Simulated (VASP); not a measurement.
# CdIn (P-6m2) in VASP: notebook, part 4 of 7

VASP 6.6.1. The steps go on from the part before.

### 48 Equation of state, PBEsol, 23.90 Å³/atom

Contents of INCAR:

```
  PREC = Accurate
  ENCUT = 400
  EDIFF = 1E-6
  ISMEAR = -1
  SIGMA = 0.2
  LREAL = Auto
  LASPH = True
  NELM = 100
  ALGO = Normal
  ISIF = 2
  LWAVE = False
  LCHARG = False
  GGA = PS
  ADDGRID = False
```

Contents of KPOINTS:

```
regular mesh
0
Gamma
  13 13 6
```

Contents of POSCAR:

```
CdIn
1.0
    3.1083942900      0.0000000000      0.0000000000
   -1.5541971450      2.6919484201      0.0000000000
    0.0000000000      0.0000000000      5.7135424890
In Cd
1 1
Direct
    0.6666666667      0.3333333333      0.0000000000
    0.0000000000      0.0000000000      0.5000000000
```

Potentials or basis: VASP PAW PBE potentials, release 64 (In, Cd).

Started as:

```
$ cat potpaw_PBE.64/In/POTCAR potpaw_PBE.64/Cd/POTCAR > POTCAR
$ mpirun -np 1 vasp_std > vasp.out
```

Wall time 21 s (1 thread of Intel Xeon Platinum 8488C (Sapphire Rapids), shared host); peak memory 0.16 GiB.

These settings aren't checked as converged: the numbers below hold their error.

What came out:

```yaml
Free_energy: -4.1048 eV
Pressure: -0.1 GPa
Band_gap_on_the_k_mesh: none (metal or under the smearing width)
```

Caveat: the PAW data sets were made with another functional, which shifts forces and pressure a little.

### 49 Equation of state, PBEsol, 25.38 Å³/atom

INCAR is that of step 48.

KPOINTS is that of step 48.

Contents of POSCAR:

```
CdIn
1.0
    3.1712070574      0.0000000000      0.0000000000
   -1.5856035288      2.7463458724      0.0000000000
    0.0000000000      0.0000000000      5.8289986964
In Cd
1 1
Direct
    0.6666666667      0.3333333333      0.0000000000
    0.0000000000      0.0000000000      0.5000000000
```

Started as:

```
$ cat potpaw_PBE.64/In/POTCAR potpaw_PBE.64/Cd/POTCAR > POTCAR
$ mpirun -np 1 vasp_std > vasp.out
```

It took 23 s on 1 thread of Intel Xeon Platinum 8488C (Sapphire Rapids), shared host; peak memory 0.16 GiB.

These settings aren't checked as converged: the numbers below hold their error.

What came out:

```yaml
Free_energy: -4.0870 eV
Pressure: -2.5 GPa
Band_gap_on_the_k_mesh: none (metal or under the smearing width)
```

Caveat: the PAW data sets were made with another functional, which shifts forces and pressure a little.

### 50 Equation of state, PBEsol, 23.90 Å³/atom

INCAR: that of step 49 with these lines changed.

```diff
@@ -2,6 +2,6 @@
   ENCUT = 400
-  EDIFF = 1E-6
+  EDIFF = 0.01
   ISMEAR = -1
   SIGMA = 0.2
-  LREAL = Auto
+  LREAL = False
   LASPH = True
```

KPOINTS is that of step 49.

Contents of POSCAR:

```
CdIn
1.0
    3.1083942900      0.0000000000      0.0000000000
   -1.5541971450      2.6919484201      0.0000000000
    0.0000000000      0.0000000000      5.7135424890
In Cd
1 1
Direct
    0.6666666667      0.3333333333      0.0000000000
    0.0000000000      0.0000000000      0.5000000000
```

Started as:

```
$ cat potpaw_PBE.64/In/POTCAR potpaw_PBE.64/Cd/POTCAR > POTCAR
$ mpirun -np 1 vasp_std > vasp.out
```

It took 9.3 s on 1 thread of Intel Xeon Platinum 8488C (Sapphire Rapids), shared host; peak memory 0.17 GiB.

The run converged, but some of its settings lie outside the range that counts as converged, so its numbers aren't taken as properties of the crystal.

Results:

```
Free energy            : -4.1040 eV
Pressure               : -1.0 GPa
Band gap on the k mesh : none (metal or under the smearing width)
```

Caveat: the PAW data sets were made with another functional, which shifts forces and pressure a little.

### 51 Equation of state, PBEsol, 25.38 Å³/atom

INCAR is that of step 50.

KPOINTS is that of step 50.

Contents of POSCAR:

```
CdIn
1.0
    3.1712070574      0.0000000000      0.0000000000
   -1.5856035288      2.7463458724      0.0000000000
    0.0000000000      0.0000000000      5.8289986964
In Cd
1 1
Direct
    0.6666666667      0.3333333333      0.0000000000
    0.0000000000      0.0000000000      0.5000000000
```

Potentials or basis: VASP PAW PBE potentials, release 64 (In, Cd).

Started as:

```
$ cat potpaw_PBE.64/In/POTCAR potpaw_PBE.64/Cd/POTCAR > POTCAR
$ mpirun -np 1 vasp_std > vasp.out
```

It took 8.6 s on 1 thread of Intel Xeon Platinum 8488C (Sapphire Rapids), shared host; peak memory 0.19 GiB.

The run converged, but some of its settings lie outside the range that counts as converged, so its numbers aren't taken as properties of the crystal.

What came out:

- Free energy: -4.0906 eV
- Pressure: -1.7 GPa
- Band gap on the k mesh: none (metal or under the smearing width)

Caveat: the PAW data sets were made with another functional, which shifts forces and pressure a little.

### 52 Equation of state, PBEsol, 23.90 Å³/atom

INCAR: that of step 51 with these lines changed.

```diff
@@ -2,3 +2,3 @@
   ENCUT = 400
-  EDIFF = 0.01
+  EDIFF = 0.001
   ISMEAR = -1
```

KPOINTS is that of step 51.

Contents of POSCAR:

```
CdIn
1.0
    3.1083942900      0.0000000000      0.0000000000
   -1.5541971450      2.6919484201      0.0000000000
    0.0000000000      0.0000000000      5.7135424890
In Cd
1 1
Direct
    0.6666666667      0.3333333333      0.0000000000
    0.0000000000      0.0000000000      0.5000000000
```

Started as:

```
$ cat potpaw_PBE.64/In/POTCAR potpaw_PBE.64/Cd/POTCAR > POTCAR
$ mpirun -np 1 vasp_std > vasp.out
```

Wall time 10 s (1 thread of Intel Xeon Platinum 8488C (Sapphire Rapids), shared host); peak memory 0.17 GiB.

The run converged, but some of its settings lie outside the range that counts as converged, so its numbers aren't taken as properties of the crystal.

What came out:

- Free energy: -4.1039 eV
- Pressure: 0.1 GPa
- Band gap on the k mesh: none (metal or under the smearing width)

Caveat: the PAW data sets were made with another functional, which shifts forces and pressure a little.

### 53 Equation of state, PBEsol, 25.38 Å³/atom

INCAR is that of step 52.

KPOINTS is that of step 52.

Contents of POSCAR:

```
CdIn
1.0
    3.1712070574      0.0000000000      0.0000000000
   -1.5856035288      2.7463458724      0.0000000000
    0.0000000000      0.0000000000      5.8289986964
In Cd
1 1
Direct
    0.6666666667      0.3333333333      0.0000000000
    0.0000000000      0.0000000000      0.5000000000
```

Started as:

```
$ cat potpaw_PBE.64/In/POTCAR potpaw_PBE.64/Cd/POTCAR > POTCAR
$ mpirun -np 1 vasp_std > vasp.out
```

Wall time 11 s (1 thread of Intel Xeon Platinum 8488C (Sapphire Rapids), shared host); peak memory 0.19 GiB.

These settings aren't checked as converged: the numbers below hold their error.

Results:

```
Free energy            : -4.0861 eV
Pressure               : -2.3 GPa
Band gap on the k mesh : none (metal or under the smearing width)
```

Caveat: the PAW data sets were made with another functional, which shifts forces and pressure a little.

### 54 Equation of state, PBEsol, 23.90 Å³/atom

INCAR: that of step 53 with these lines changed.

```diff
@@ -2,3 +2,3 @@
   ENCUT = 400
-  EDIFF = 0.001
+  EDIFF = 1E-4
   ISMEAR = -1
```

KPOINTS is that of step 53.

Contents of POSCAR:

```
CdIn
1.0
    3.1083942900      0.0000000000      0.0000000000
   -1.5541971450      2.6919484201      0.0000000000
    0.0000000000      0.0000000000      5.7135424890
In Cd
1 1
Direct
    0.6666666667      0.3333333333      0.0000000000
    0.0000000000      0.0000000000      0.5000000000
```

Potentials or basis: VASP PAW PBE potentials, release 64 (In, Cd).

Started as:

```
$ cat potpaw_PBE.64/In/POTCAR potpaw_PBE.64/Cd/POTCAR > POTCAR
$ mpirun -np 1 vasp_std > vasp.out
```

Wall time 12 s (1 thread of Intel Xeon Platinum 8488C (Sapphire Rapids), shared host); peak memory 0.17 GiB.

These settings aren't checked as converged: the numbers below hold their error.

What came out:

```yaml
Free_energy: -4.1039 eV
Pressure: -0.1 GPa
Band_gap_on_the_k_mesh: none (metal or under the smearing width)
```

Caveat: the PAW data sets were made with another functional, which shifts forces and pressure a little.

### 55 Equation of state, PBEsol, 25.38 Å³/atom

INCAR is that of step 54.

KPOINTS is that of step 54.

Contents of POSCAR:

```
CdIn
1.0
    3.1712070574      0.0000000000      0.0000000000
   -1.5856035288      2.7463458724      0.0000000000
    0.0000000000      0.0000000000      5.8289986964
In Cd
1 1
Direct
    0.6666666667      0.3333333333      0.0000000000
    0.0000000000      0.0000000000      0.5000000000
```

Started as:

```
$ cat potpaw_PBE.64/In/POTCAR potpaw_PBE.64/Cd/POTCAR > POTCAR
$ mpirun -np 1 vasp_std > vasp.out
```

Run time: 12 s. Hardware: 1 thread of Intel Xeon Platinum 8488C (Sapphire Rapids), shared host; peak memory 0.19 GiB.

These settings aren't checked as converged: the numbers below hold their error.

Results:

- Free energy: -4.0861 eV
- Pressure: -2.5 GPa
- Band gap on the k mesh: none (metal or under the smearing width)

Caveat: the PAW data sets were made with another functional, which shifts forces and pressure a little.

### 56 Equation of state, PBEsol, 23.90 Å³/atom

INCAR: that of step 55 with these lines changed.

```diff
@@ -2,3 +2,3 @@
   ENCUT = 400
-  EDIFF = 1E-4
+  EDIFF = 1E-5
   ISMEAR = -1
```

KPOINTS is that of step 55.

Contents of POSCAR:

```
CdIn
1.0
    3.1083942900      0.0000000000      0.0000000000
   -1.5541971450      2.6919484201      0.0000000000
    0.0000000000      0.0000000000      5.7135424890
In Cd
1 1
Direct
    0.6666666667      0.3333333333      0.0000000000
    0.0000000000      0.0000000000      0.5000000000
```

Started as:

```
$ cat potpaw_PBE.64/In/POTCAR potpaw_PBE.64/Cd/POTCAR > POTCAR
$ mpirun -np 1 vasp_std > vasp.out
```

Run time: 12 s. Hardware: 1 thread of Intel Xeon Platinum 8488C (Sapphire Rapids), shared host; peak memory 0.17 GiB.

The run converged, but some of its settings lie outside the range that counts as converged, so its numbers aren't taken as properties of the crystal.

Results:

| Item | Value |
| --- | --- |
| Free energy | -4.1039 eV |
| Pressure | -0.1 GPa |
| Band gap on the k mesh | none (metal or under the smearing width) |

Caveat: the PAW data sets were made with another functional, which shifts forces and pressure a little.

### 57 Equation of state, PBEsol, 25.38 Å³/atom

INCAR is that of step 56.

KPOINTS is that of step 56.

Contents of POSCAR:

```
CdIn
1.0
    3.1712070574      0.0000000000      0.0000000000
   -1.5856035288      2.7463458724      0.0000000000
    0.0000000000      0.0000000000      5.8289986964
In Cd
1 1
Direct
    0.6666666667      0.3333333333      0.0000000000
    0.0000000000      0.0000000000      0.5000000000
```

Potentials or basis: VASP PAW PBE potentials, release 64 (In, Cd).

Started as:

```
$ cat potpaw_PBE.64/In/POTCAR potpaw_PBE.64/Cd/POTCAR > POTCAR
$ mpirun -np 1 vasp_std > vasp.out
```

Wall time 12 s (1 thread of Intel Xeon Platinum 8488C (Sapphire Rapids), shared host); peak memory 0.19 GiB.

These settings aren't checked as converged: the numbers below hold their error.

What came out:

```
Free energy            : -4.0861 eV
Pressure               : -2.5 GPa
Band gap on the k mesh : none (metal or under the smearing width)
```

Caveat: the PAW data sets were made with another functional, which shifts forces and pressure a little.

### 58 Equation of state, PBEsol, 23.90 Å³/atom

INCAR: that of step 57 with these lines changed.

```diff
@@ -2,3 +2,3 @@
   ENCUT = 400
-  EDIFF = 1E-5
+  EDIFF = 1E-6
   ISMEAR = -1
@@ -13,2 +13,2 @@
   GGA = PS
-  ADDGRID = False
+  ADDGRID = True
```

KPOINTS is that of step 57.

Contents of POSCAR:

```
CdIn
1.0
    3.1083942900      0.0000000000      0.0000000000
   -1.5541971450      2.6919484201      0.0000000000
    0.0000000000      0.0000000000      5.7135424890
In Cd
1 1
Direct
    0.6666666667      0.3333333333      0.0000000000
    0.0000000000      0.0000000000      0.5000000000
```

Started as:

```
$ cat potpaw_PBE.64/In/POTCAR potpaw_PBE.64/Cd/POTCAR > POTCAR
$ mpirun -np 1 vasp_std > vasp.out
```

Wall time 16 s (1 thread of Intel Xeon Platinum 8488C (Sapphire Rapids), shared host); peak memory 0.26 GiB.

The run converged, but some of its settings lie outside the range that counts as converged, so its numbers aren't taken as properties of the crystal.

Results:

- Free energy: -4.1039 eV
- Pressure: -0.1 GPa
- Band gap on the k mesh: none (metal or under the smearing width)

Caveat: the PAW data sets were made with another functional, which shifts forces and pressure a little.

### 59 Equation of state, PBEsol, 25.38 Å³/atom

INCAR is that of step 58.

KPOINTS is that of step 58.

Contents of POSCAR:

```
CdIn
1.0
    3.1712070574      0.0000000000      0.0000000000
   -1.5856035288      2.7463458724      0.0000000000
    0.0000000000      0.0000000000      5.8289986964
In Cd
1 1
Direct
    0.6666666667      0.3333333333      0.0000000000
    0.0000000000      0.0000000000      0.5000000000
```

Started as:

```
$ cat potpaw_PBE.64/In/POTCAR potpaw_PBE.64/Cd/POTCAR > POTCAR
$ mpirun -np 1 vasp_std > vasp.out
```

Run time: 18 s. Hardware: 1 thread of Intel Xeon Platinum 8488C (Sapphire Rapids), shared host; peak memory 0.31 GiB.

The run converged, but some of its settings lie outside the range that counts as converged, so its numbers aren't taken as properties of the crystal.

Results:

| Property | Result |
| --- | --- |
| Free energy | -4.0862 eV |
| Pressure | -2.4 GPa |
| Band gap on the k mesh | none (metal or under the smearing width) |

Caveat: the PAW data sets were made with another functional, which shifts forces and pressure a little.

### 60 Equation of state, PBEsol, 23.90 Å³/atom

INCAR: that of step 59 with these lines changed.

```diff
@@ -6,3 +6,3 @@
   LREAL = False
-  LASPH = True
+  LASPH = False
   NELM = 100
@@ -13,2 +13,2 @@
   GGA = PS
-  ADDGRID = True
+  ADDGRID = False
```

KPOINTS is that of step 59.

Contents of POSCAR:

```
CdIn
1.0
    3.1083942900      0.0000000000      0.0000000000
   -1.5541971450      2.6919484201      0.0000000000
    0.0000000000      0.0000000000      5.7135424890
In Cd
1 1
Direct
    0.6666666667      0.3333333333      0.0000000000
    0.0000000000      0.0000000000      0.5000000000
```

Potentials or basis: VASP PAW PBE potentials, release 64 (In, Cd).

Started as:

```
$ cat potpaw_PBE.64/In/POTCAR potpaw_PBE.64/Cd/POTCAR > POTCAR
$ mpirun -np 1 vasp_std > vasp.out
```

Run time: 12 s. Hardware: 1 thread of Intel Xeon Platinum 8488C (Sapphire Rapids), shared host; peak memory 0.17 GiB.

The run converged, but some of its settings lie outside the range that counts as converged, so its numbers aren't taken as properties of the crystal.

What came out:

| Item | Value |
| --- | --- |
| Free energy | -4.1038 eV |
| Pressure | -0.1 GPa |
| Band gap on the k mesh | none (metal or under the smearing width) |

Caveat: the PAW data sets were made with another functional, which shifts forces and pressure a little.

### 61 Equation of state, PBEsol, 25.38 Å³/atom

INCAR is that of step 60.

KPOINTS is that of step 60.

Contents of POSCAR:

```
CdIn
1.0
    3.1712070574      0.0000000000      0.0000000000
   -1.5856035288      2.7463458724      0.0000000000
    0.0000000000      0.0000000000      5.8289986964
In Cd
1 1
Direct
    0.6666666667      0.3333333333      0.0000000000
    0.0000000000      0.0000000000      0.5000000000
```

Started as:

```
$ cat potpaw_PBE.64/In/POTCAR potpaw_PBE.64/Cd/POTCAR > POTCAR
$ mpirun -np 1 vasp_std > vasp.out
```

It took 12 s on 1 thread of Intel Xeon Platinum 8488C (Sapphire Rapids), shared host; peak memory 0.19 GiB.

These settings aren't checked as converged: the numbers below hold their error.

What came out:

```
Free energy            : -4.0861 eV
Pressure               : -2.4 GPa
Band gap on the k mesh : none (metal or under the smearing width)
```

Caveat: the PAW data sets were made with another functional, which shifts forces and pressure a little.

### 62 Equation of state, PBEsol, 23.90 Å³/atom

Contents of INCAR:

```
  PREC = Normal
  ENCUT = 400
  EDIFF = 1E-4
  ISMEAR = -1
  SIGMA = 0.2
  LREAL = Auto
  LASPH = True
  NELM = 100
  ALGO = Normal
  ISIF = 2
  LWAVE = False
  LCHARG = False
  GGA = PS
  ADDGRID = False
```

KPOINTS is that of step 61.

Contents of POSCAR:

```
CdIn
1.0
    3.1083942900      0.0000000000      0.0000000000
   -1.5541971450      2.6919484201      0.0000000000
    0.0000000000      0.0000000000      5.7135424890
In Cd
1 1
Direct
    0.6666666667      0.3333333333      0.0000000000
    0.0000000000      0.0000000000      0.5000000000
```

Started as:

```
$ cat potpaw_PBE.64/In/POTCAR potpaw_PBE.64/Cd/POTCAR > POTCAR
$ mpirun -np 1 vasp_std > vasp.out
```

Run time: 8.7 s. Hardware: 1 thread of Intel Xeon Platinum 8488C (Sapphire Rapids), shared host; peak memory 0.14 GiB.

The run converged, but some of its settings lie outside the range that counts as converged, so its numbers aren't taken as properties of the crystal.

Results:

* Free energy: -4.1051 eV
* Pressure: 0.1 GPa
* Band gap on the k mesh: none (metal or under the smearing width)

Caveat: the PAW data sets were made with another functional, which shifts forces and pressure a little.

### 63 Equation of state, PBEsol, 25.38 Å³/atom

INCAR is that of step 62.

KPOINTS is that of step 62.

Contents of POSCAR:

```
CdIn
1.0
    3.1712070574      0.0000000000      0.0000000000
   -1.5856035288      2.7463458724      0.0000000000
    0.0000000000      0.0000000000      5.8289986964
In Cd
1 1
Direct
    0.6666666667      0.3333333333      0.0000000000
    0.0000000000      0.0000000000      0.5000000000
```

Potentials or basis: VASP PAW PBE potentials, release 64 (In, Cd).

Started as:

```
$ cat potpaw_PBE.64/In/POTCAR potpaw_PBE.64/Cd/POTCAR > POTCAR
$ mpirun -np 1 vasp_std > vasp.out
```

Run time: 9.3 s. Hardware: 1 thread of Intel Xeon Platinum 8488C (Sapphire Rapids), shared host; peak memory 0.13 GiB.

These settings aren't checked as converged: the numbers below hold their error.

Results:

| Property | Result |
| --- | --- |
| Free energy | -4.0870 eV |
| Pressure | -2.6 GPa |
| Band gap on the k mesh | none (metal or under the smearing width) |

Caveat: the PAW data sets were made with another functional, which shifts forces and pressure a little.

### 64 Equation of state, PBEsol, 23.90 Å³/atom

Contents of INCAR:

```
  PREC = Accurate
  ENCUT = 500
  EDIFF = 1E-6
  ISMEAR = -1
  SIGMA = 0.2
  LREAL = False
  LASPH = True
  NELM = 100
  ALGO = Normal
  ISIF = 2
  LWAVE = False
  LCHARG = False
  GGA = PS
  ADDGRID = False
```

KPOINTS is that of step 63.

Contents of POSCAR:

```
CdIn
1.0
    3.1083942900      0.0000000000      0.0000000000
   -1.5541971450      2.6919484201      0.0000000000
    0.0000000000      0.0000000000      5.7135424890
In Cd
1 1
Direct
    0.6666666667      0.3333333333      0.0000000000
    0.0000000000      0.0000000000      0.5000000000
```

Started as:

```
$ cat potpaw_PBE.64/In/POTCAR potpaw_PBE.64/Cd/POTCAR > POTCAR
$ mpirun -np 1 vasp_std > vasp.out
```

Wall time 15 s (1 thread of Intel Xeon Platinum 8488C (Sapphire Rapids), shared host); peak memory 0.2 GiB.

The run converged, but some of its settings lie outside the range that counts as converged, so its numbers aren't taken as properties of the crystal.

What came out:

```yaml
Free_energy: -4.1040 eV
Pressure: 0.3 GPa
Band_gap_on_the_k_mesh: none (metal or under the smearing width)
```

Caveat: the PAW data sets were made with another functional, which shifts forces and pressure a little.

### 65 Equation of state, PBEsol, 25.38 Å³/atom

INCAR is that of step 64.

KPOINTS is that of step 64.

Contents of POSCAR:

```
CdIn
1.0
    3.1712070574      0.0000000000      0.0000000000
   -1.5856035288      2.7463458724      0.0000000000
    0.0000000000      0.0000000000      5.8289986964
In Cd
1 1
Direct
    0.6666666667      0.3333333333      0.0000000000
    0.0000000000      0.0000000000      0.5000000000
```

Started as:

```
$ cat potpaw_PBE.64/In/POTCAR potpaw_PBE.64/Cd/POTCAR > POTCAR
$ mpirun -np 1 vasp_std > vasp.out
```

Run time: 16 s. Hardware: 1 thread of Intel Xeon Platinum 8488C (Sapphire Rapids), shared host; peak memory 0.21 GiB.

The run converged, but some of its settings lie outside the range that counts as converged, so its numbers aren't taken as properties of the crystal.

What came out:

```
Free energy            : -4.0863 eV
Pressure               : -2.1 GPa
Band gap on the k mesh : none (metal or under the smearing width)
```

Caveat: the PAW data sets were made with another functional, which shifts forces and pressure a little.

### 66 Equation of state, PBEsol, 23.90 Å³/atom

INCAR: that of step 65 with these lines changed.

```diff
@@ -1,3 +1,3 @@
   PREC = Accurate
-  ENCUT = 500
+  ENCUT = 250
   EDIFF = 1E-6
```

Contents of KPOINTS:

```
regular mesh
0
Gamma
  18 18 9
```

Contents of POSCAR:

```
CdIn
1.0
    3.1083942900      0.0000000000      0.0000000000
   -1.5541971450      2.6919484201      0.0000000000
    0.0000000000      0.0000000000      5.7135424890
In Cd
1 1
Direct
    0.6666666667      0.3333333333      0.0000000000
    0.0000000000      0.0000000000      0.5000000000
```

Potentials or basis: VASP PAW PBE potentials, release 64 (In, Cd).

Started as:

```
$ cat potpaw_PBE.64/In/POTCAR potpaw_PBE.64/Cd/POTCAR > POTCAR
$ mpirun -np 1 vasp_std > vasp.out
```

It took 12 s on 1 thread of Intel Xeon Platinum 8488C (Sapphire Rapids), shared host; peak memory 0.15 GiB.

The run converged, but a check on its numbers failed (symmetry, net force, bounds or a known fault of this set-up), so they aren't taken as properties of the crystal.

Caveat: the cutoff lies under the usual one of these potentials, so the numbers hold a large basis-set error; the PAW data sets were made with another functional, which shifts forces and pressure a little.

[end of part 4 of 7]
